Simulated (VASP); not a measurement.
Input of a VASP 6.6.1 run:

The input INCAR:

```
PREC     = Accurate       # precision mode
ENCUT    = 900            # plane-wave cutoff, eV
EDIFF    = 1E-8           # SCF threshold, eV
ISMEAR   = 1              # smearing method
SIGMA    = 0.1            # smearing width, eV
LREAL    = F              # projectors in reciprocal space
LASPH    = T              # aspherical terms in the spheres
NELM     = 100            # most SCF steps
ALGO     = Normal         # electronic algorithm
ISIF     = 2              # what is computed and relaxed
LWAVE    = F              # write WAVECAR
LCHARG   = F              # write CHGCAR
METAGGA  = R2SCAN         # meta-GGA
LMIXTAU  = T            
NBANDS   = 18             # bands
ADDGRID  = F
```

KPOINTS

```
regular mesh
0
Gamma
  18 18 18
```

The input POSCAR:

```
YAu
1.0
    3.5590000000      0.0000000000      0.0000000000
    0.0000000000      3.5590000000      0.0000000000
    0.0000000000      0.0000000000      3.5590000000
Au Y
1 1
Direct
    0.0000000000      0.0000000000      0.0000000000
    0.5000000000      0.5000000000      0.5000000000
```

Potentials or basis: VASP PAW PBE potentials, release 64 (Au, Y_sv).

Launch:

```console
$ cat potpaw_PBE.64/Au/POTCAR potpaw_PBE.64/Y_sv/POTCAR > POTCAR
$ mpirun -np 1 vasp_std > vasp.out
```

Question: Predict the pressure.

Answer: 2.2 GPa.

Question: Estimate the band gap on the k mesh.

Answer: None (metal or under the smearing width).

Caveat: the PAW data sets were made with another functional, which shifts forces and pressure a little. Spin-orbit coupling is left out, which matters for the levels of Au.

The r2SCAN single point behind this (2 atoms in its input) took 29 min (wall time) on one MPI rank of Intel Xeon Platinum 8259CL (Skylake/Cascade Lake). The host was shared with other jobs, which can slow a run.
